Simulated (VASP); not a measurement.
# ThSeO (P4/nmm) in VASP: single point with LDA

Aim: the single point of ThSeO with LDA.

All numbers are computed with VASP 6.6.1; they aren't measurements. Logs are shortened: lines on timing, memory, paths and dates and some standing lists are left out, and cuts for length are marked.

## Step 1: The cell of the first run

The structure is tetragonal, space group P4/nmm (No. 129). The conventional cell has a = 4.038 Å, b = 4.038 Å, c = 7.030 Å, α = 90.00°, β = 90.00°, γ = 90.00°. Th (site symmetry 4mm) has 4 O at 2.38 Å within 3.1 Å. Within 4.1 Å of Se (site symmetry 4mm) lie 6 Th at 3.15 to 3.87 Å and 4 O at 3.29 Å and 8 Se at 3.39 to 4.04 Å. O (site symmetry -4m2) has 4 Th at 2.38 Å and 4 O at 2.86 Å within 3.1 Å.

## Step 2: Single point, LDA

INCAR reads:

```
ALGO = Normal
EDIFF = 1E-7
ENCUT = 520
ISIF = 2
ISMEAR = 0
LASPH = T
LCHARG = F
LREAL = F
LUSENCCL = F
LWAVE = F
NBANDS = 33
NELM = 100
PREC = Accurate
SIGMA = 0.01
```

KPOINTS reads:

```
k-points
0
Gamma
  4 4 2
```

POSCAR reads:

```
ThSeO
1.0
    4.0380000000      0.0000000000      0.0000000000
    0.0000000000      4.0380000000      0.0000000000
    0.0000000000      0.0000000000      7.0300000000
Th Se O
2 2 2
Direct
    0.0000000000      0.5000000000      0.1800000000
    0.5000000000      0.0000000000      0.8200000000
    0.0000000000      0.5000000000      0.6300000000
    0.5000000000      0.0000000000      0.3700000000
    0.0000000000      0.0000000000      0.0000000000
    0.5000000000      0.5000000000      0.0000000000
```

Potentials or basis: VASP PAW LDA potentials, release 64 (Th, Se, O).

On the command line:

```bash
> cat potpaw_LDA.64/Th/POTCAR potpaw_LDA.64/Se/POTCAR potpaw_LDA.64/O/POTCAR > POTCAR
> mpirun -np 1 vasp_std > vasp.out
```

OUTCAR:

```text
EDIFF = 1E-7
   ENCUT = 520
   ISIF = 2
   ISMEAR = 0
   LASPH = T
   LREAL = F
   NELM = 100
   PREC = Accurate

 ion  position               nearest neighbor table
   1  0.000  0.500  0.180-   5 2.38   6 2.38   5 2.38   6 2.38   4 3.15   4 3.15   4 3.15   4 3.15
                             3 3.16
   2  0.500  0.000  0.820-   5 2.38   6 2.38   6 2.38   5 2.38   3 3.15   3 3.15   3 3.15   3 3.15
                             4 3.16
   3  0.000  0.500  0.630-   2 3.15   2 3.15   2 3.15   2 3.15   1 3.16
   4  0.500  0.000  0.370-   1 3.15   1 3.15   1 3.15   1 3.15   2 3.16
   5  0.000  0.000  0.000-   1 2.38   2 2.38   1 2.38   2 2.38
   6  0.500  0.500  0.000-   1 2.38   2 2.38   2 2.38   1 2.38

  LATTYP: Found a simple tetragonal cell.
 ALAT       =     4.0380000000
 C/A-ratio  =     1.7409608717

  Lattice vectors:

 A1 = (   4.0380000000,   0.0000000000,   0.0000000000)
 A2 = (   0.0000000000,   4.0380000000,   0.0000000000)
 A3 = (   0.0000000000,   0.0000000000,   7.0300000000)

Analysis of symmetry for initial positions (statically):
=====================================================================
 Subroutine PRICEL returns:
 Original cell was already a primitive cell.

 Routine SETGRP: Setting up the symmetry group for a
 simple tetragonal supercell.

 Subroutine GETGRP returns: Found 16 space group operations
 (whereof  8 operations were pure point group operations)
 out of a pool of 16 trial point group operations.

The static configuration has the point symmetry D_2d.
 The point group associated with its full space group is D_4h.

Analysis of symmetry for dynamics (positions and initial velocities):
=====================================================================
 Subroutine PRICEL returns:
 Original cell was already a primitive cell.

 Routine SETGRP: Setting up the symmetry group for a
 simple tetragonal supercell.

 Subroutine GETGRP returns: Found 16 space group operations
 (whereof  8 operations were pure point group operations)
 out of a pool of 16 trial point group operations.

The dynamic configuration has the point symmetry D_2d.
 The point group associated with its full space group is D_4h.

 Subroutine INISYM returns: Found 16 space group operations
 (whereof  8 operations are pure point group operations),
 and found     1 'primitive' translations

----------------------------------------------------------------------------------------

                                     Primitive cell

  volume of cell :     114.6273

  direct lattice vectors                    reciprocal lattice vectors
     4.038000000  0.000000000  0.000000000     0.247647350  0.000000000  0.000000000
     0.000000000  4.038000000  0.000000000     0.000000000  0.247647350  0.000000000
     0.000000000  0.000000000  7.030000000     0.000000000  0.000000000  0.142247511

  length of vectors
     4.038000000  4.038000000  7.030000000     0.247647350  0.247647350  0.142247511

  position of ions in fractional coordinates (direct lattice)
     0.000000000  0.500000000  0.180000000
     0.500000000  0.000000000  0.820000000
     0.000000000  0.500000000  0.630000000
     0.500000000  0.000000000  0.370000000
     0.000000000  0.000000000  0.000000000
     0.500000000  0.500000000  0.000000000

  ion indices of the primitive-cell ions
   primitive index   ion index
                 1           1
                 2           2
                 3           3
                 4           4
                 5           5
                 6           6

----------------------------------------------------------------------------------------

 KPOINTS: k-points

Automatic generation of k-mesh.
 Grid dimensions read from file:
 generate k-points for:    4    4    2

 Generating k-lattice:

  Cartesian coordinates                     Fractional coordinates (reciprocal lattice)
     0.061911838  0.000000000  0.000000000     0.250000000  0.000000000  0.000000000
     0.000000000  0.061911838  0.000000000     0.000000000  0.250000000  0.000000000
     0.000000000  0.000000000  0.071123755     0.000000000  0.000000000  0.500000000

  Length of vectors
     0.061911838  0.061911838  0.071123755

  Shift w.r.t. Gamma in fractional coordinates (k-lattice)
     0.000000000  0.000000000  0.000000000

 Subroutine IBZKPT returns following result:
 ===========================================

 Found     12 irreducible k-points:

 Following reciprocal coordinates:
            Coordinates               Weight
  0.000000  0.000000  0.000000      1.000000
  0.250000  0.000000  0.000000      4.000000
  0.500000  0.000000  0.000000      2.000000
  0.250000  0.250000  0.000000      4.000000
  0.500000  0.250000  0.000000      4.000000
  0.500000  0.500000  0.000000      1.000000
  0.000000  0.000000  0.500000      1.000000
  0.250000  0.000000  0.500000      4.000000
  0.500000  0.000000  0.500000      2.000000
  0.250000  0.250000  0.500000      4.000000
  0.500000  0.250000  0.500000      4.000000
  0.500000  0.500000  0.500000      1.000000
   k-points           NKPTS =     12   k-points in BZ     NKDIM =     12   number of bands    NBANDS=     33
   number of dos      NEDOS =    301   number of ions     NIONS =      6
   total plane-waves  NPLWV =  48600
   dimension x,y,z NGX =    30 NGY =   30 NGZ =   54
   dimension x,y,z NGXF=    60 NGYF=   60 NGZF=  108
   ions per type =               2   2   2
   NGX,Y,Z   is equivalent  to a cutoff of  12.35, 12.35, 12.77 a.u.
   NGXF,Y,Z  is equivalent  to a cutoff of  24.70, 24.70, 25.54 a.u.
 SYSTEM =  unknown system
   PREC   = accura    normal or accurate (medium, high low for compatibility)
   ISTART =      0    job   : 0-new  1-cont  2-samecut
   ICHARG =      2    charge: 1-file 2-atom 10-const
   ISPIN  =      1    spin polarized calculation?
   LNONCOLLINEAR =      F non collinear calculations
   LSORBIT =      F    spin-orbit coupling
   LASPH  =      T    aspherical Exc in radial PAW
   ENCUT  =  520.0 eV  38.22 Ry    6.18 a.u.   7.51  7.51 13.07*2*pi/ulx,y,z
   NELM   =    100;   NELMIN=  2; NELMDL= -5     # of ELM steps
   EDIFF  = 0.1E-06   stopping-criterion for ELM
   LREAL  =      F    real-space projection
   EDIFFG = 0.1E-05   stopping-criterion for IOM
   NSW    =      0    number of steps for IOM
   IBRION =     -1    ionic relax: 0-MD 1-quasi-New 2-CG
   NFREE  =      0    steps in history (QN), initial steepest desc. (CG)
   ISIF   =      2    stress and relaxation
   ISYM   =      2    0-nonsym 1-usesym 2-fastsym
   POTIM  = 0.5000    time-step for ionic-motion
   TEBEG  =    0.0;   TEEND  =   0.0 temperature during run
   PSTRESS=    0.0 pullay stress
   NELECT =      48.0000    total number of electrons
   NUPDOWN=      -1.0000    fix difference up-down
   EMIN   =  10.00;   EMAX   =-10.00  energy-range for DOS
   EFERMI =   0.00;   METHOD = LEGACY
   ISMEAR =     0;   SIGMA  =   0.01  broadening in eV -4-tet -1-fermi 0-gaus
   EFERMI_NEDOS =   21; number of points for ismear=-14 and -15
   IALGO  =     38    algorithm
   IMIX   =      4    mixing-type and parameters
     AMIX     =   0.40;   BMIX     =  1.00
     AMIX_MAG =   1.60;   BMIX_MAG =  1.00
  volume/ion in A,a.u.               =      19.10       128.92
  Fermi-wavevector in a.u.,A,eV,Ry     =   1.224783  2.314505 20.410020  1.500094
  Thomas-Fermi vector in A             =   2.359845
   LORBIT       =      0    0 simple, 1 ext, 2 COOP (PROOUT), +10 PAW based schemes
   GGA     = CA    functional components
   LHFCALC =     F    Hartree Fock is set to
   AEXX    =    0.0000 exact exchange contribution
   IVDW    =     0    specifies the selected vdW correction
   LEPSILON=     F    determine dielectric tensor
   LRPA    =     F    only Hartree local field effects (RPA)
 non-spin polarized calculation
 Gauss-broadening in eV      SIGMA  =   0.01
  energy-cutoff  :      520.00
  volume of cell :      114.63
 maximum number of plane-waves:      3106
   NGX = 15   NGY = 15   NGZ = 27

 number of electron      47.9999995 magnetization

 Free energy of the ion-electron system (eV)
  ---------------------------------------------------
  ext. energy  EPLUGINS =         0.00000000
  ---------------------------------------------------
  free energy    TOTEN  =       -54.11883242 eV

  energy without entropy =      -54.11883242  energy(sigma->0) =      -54.11883242

 E-fermi :   6.5514     XC(G=0): -11.1694

 val. band max:        6.5002261371   @ k =   0.0000   0.0000   0.0000
 cond. band min:       7.1403165338   @ k =   0.0000   0.0000   0.0000
 fundamental gap:      0.6400903967
 Fermi energy:         6.5514015526

 k-point     1 :       0.0000    0.0000    0.0000
  band No.  band energies     occupation
      1     -32.7026      2.00000
      2     -32.5903      2.00000
      3     -14.1634      2.00000
      4     -12.3333      2.00000
      5     -10.9861      2.00000
      6     -10.9861      2.00000
[... 25 lines left out ...]
     32       9.1834      0.00000
     33       9.3595      0.00000

 k-point     2 :       0.2500    0.0000    0.0000
  band No.  band energies     occupation
      1     -32.6732      2.00000
      2     -32.5935      2.00000
      3     -14.2006      2.00000
      4     -13.2900      2.00000
      5     -10.8760      2.00000
      6     -10.8239      2.00000
[... 25 lines left out ...]
     32       9.1909      0.00000
     33       9.3789      0.00000
[... 322 lines left out ...]
     32       9.2557      0.00000
     33       9.6597      0.00000

 k-point    12 :       0.5000    0.5000    0.5000
  band No.  band energies     occupation
      1     -32.5943      2.00000
      2     -32.5943      2.00000
      3     -14.3973      2.00000
      4     -14.3973      2.00000
      5     -10.9425      2.00000
      6     -10.9425      2.00000
[... 25 lines left out ...]
     32       9.2788      0.00000
     33       9.6686      0.00000

------------------------ aborting loop because EDIFF is reached ----------------------------------------

  FORCE on cell =-STRESS in cart. coord.  units (eV):
  Direction    XX          YY          ZZ          XY          YZ          ZX
  --------------------------------------------------------------------------------------
  -------------------------------------------------------------------------------------
  Total       -3.4468748     -3.4468748     -2.6261359      0.0000000      0.0000000     -0.0000000
  in kB      -48.1779303    -48.1779303    -36.7062342      0.0000000      0.0000000     -0.0000000
  external PRESSURE =     -44.3540316 kB  Pullay stress =       0.0000000 kB

 VOLUME and BASIS-vectors are now :
 -----------------------------------------------------------------------------
  energy-cutoff  :      520.00
  volume of cell :      114.63
      direct lattice vectors                 reciprocal lattice vectors
     4.038000000  0.000000000  0.000000000     0.247647350  0.000000000  0.000000000
     0.000000000  4.038000000  0.000000000     0.000000000  0.247647350  0.000000000
     0.000000000  0.000000000  7.030000000     0.000000000  0.000000000  0.142247511

 POSITION                                       TOTAL-FORCE (eV/Angst)
 -----------------------------------------------------------------------------------
      0.00000      2.01900      1.26540         0.000000     -0.000000      1.032051
      2.01900      0.00000      5.76460         0.000000     -0.000000     -1.032051
      0.00000      2.01900      4.42890         0.000000      0.000000      0.531957
      2.01900      0.00000      2.60110         0.000000     -0.000000     -0.531957
      0.00000      0.00000      0.00000         0.000000     -0.000000      0.000000
      2.01900      2.01900      0.00000         0.000000      0.000000      0.000000
 -----------------------------------------------------------------------------------
    total drift:                                0.000000      0.000000     -0.000000

  FREE ENERGIE OF THE ION-ELECTRON SYSTEM (eV)
  ---------------------------------------------------
  free  energy   TOTEN  =       -54.1188324235 eV

  energy  without entropy=      -54.1188324235  energy(sigma->0) =      -54.11883242
```

Run time: 67 s. Hardware: 1 × NVIDIA H100 80GB with 1 thread of AMD EPYC 7R13 (Zen 3), shared host; peak memory 1.3 GiB.

Results:

* Free energy: -54.1188 eV
* Pressure: -4.4 GPa
* Largest force: 1.032 eV/Å
* Band gap on the k mesh: 0.64 eV, direct

Forces in eV/Å, atoms in the order of the input:
```
Th   0.000  0.000  1.032
Th   0.000  0.000 -1.032
Se   0.000  0.000  0.532
Se   0.000  0.000 -0.532
O    0.000  0.000  0.000
O    0.000  0.000  0.000
```

Stress tensor (GPa, compression positive):
```
-4.82  0.00  0.00
 0.00 -4.82  0.00
 0.00  0.00 -3.67
```

Caveat: the k points lie up to 0.45 Å⁻¹ apart; spin-orbit coupling is left out, which moves the levels of the heavy elements; forces of over 1 eV/Å act on the atoms, so gaps and moduli don't describe the material at rest. As with any semilocal functional, this LDA gap is likely too small.
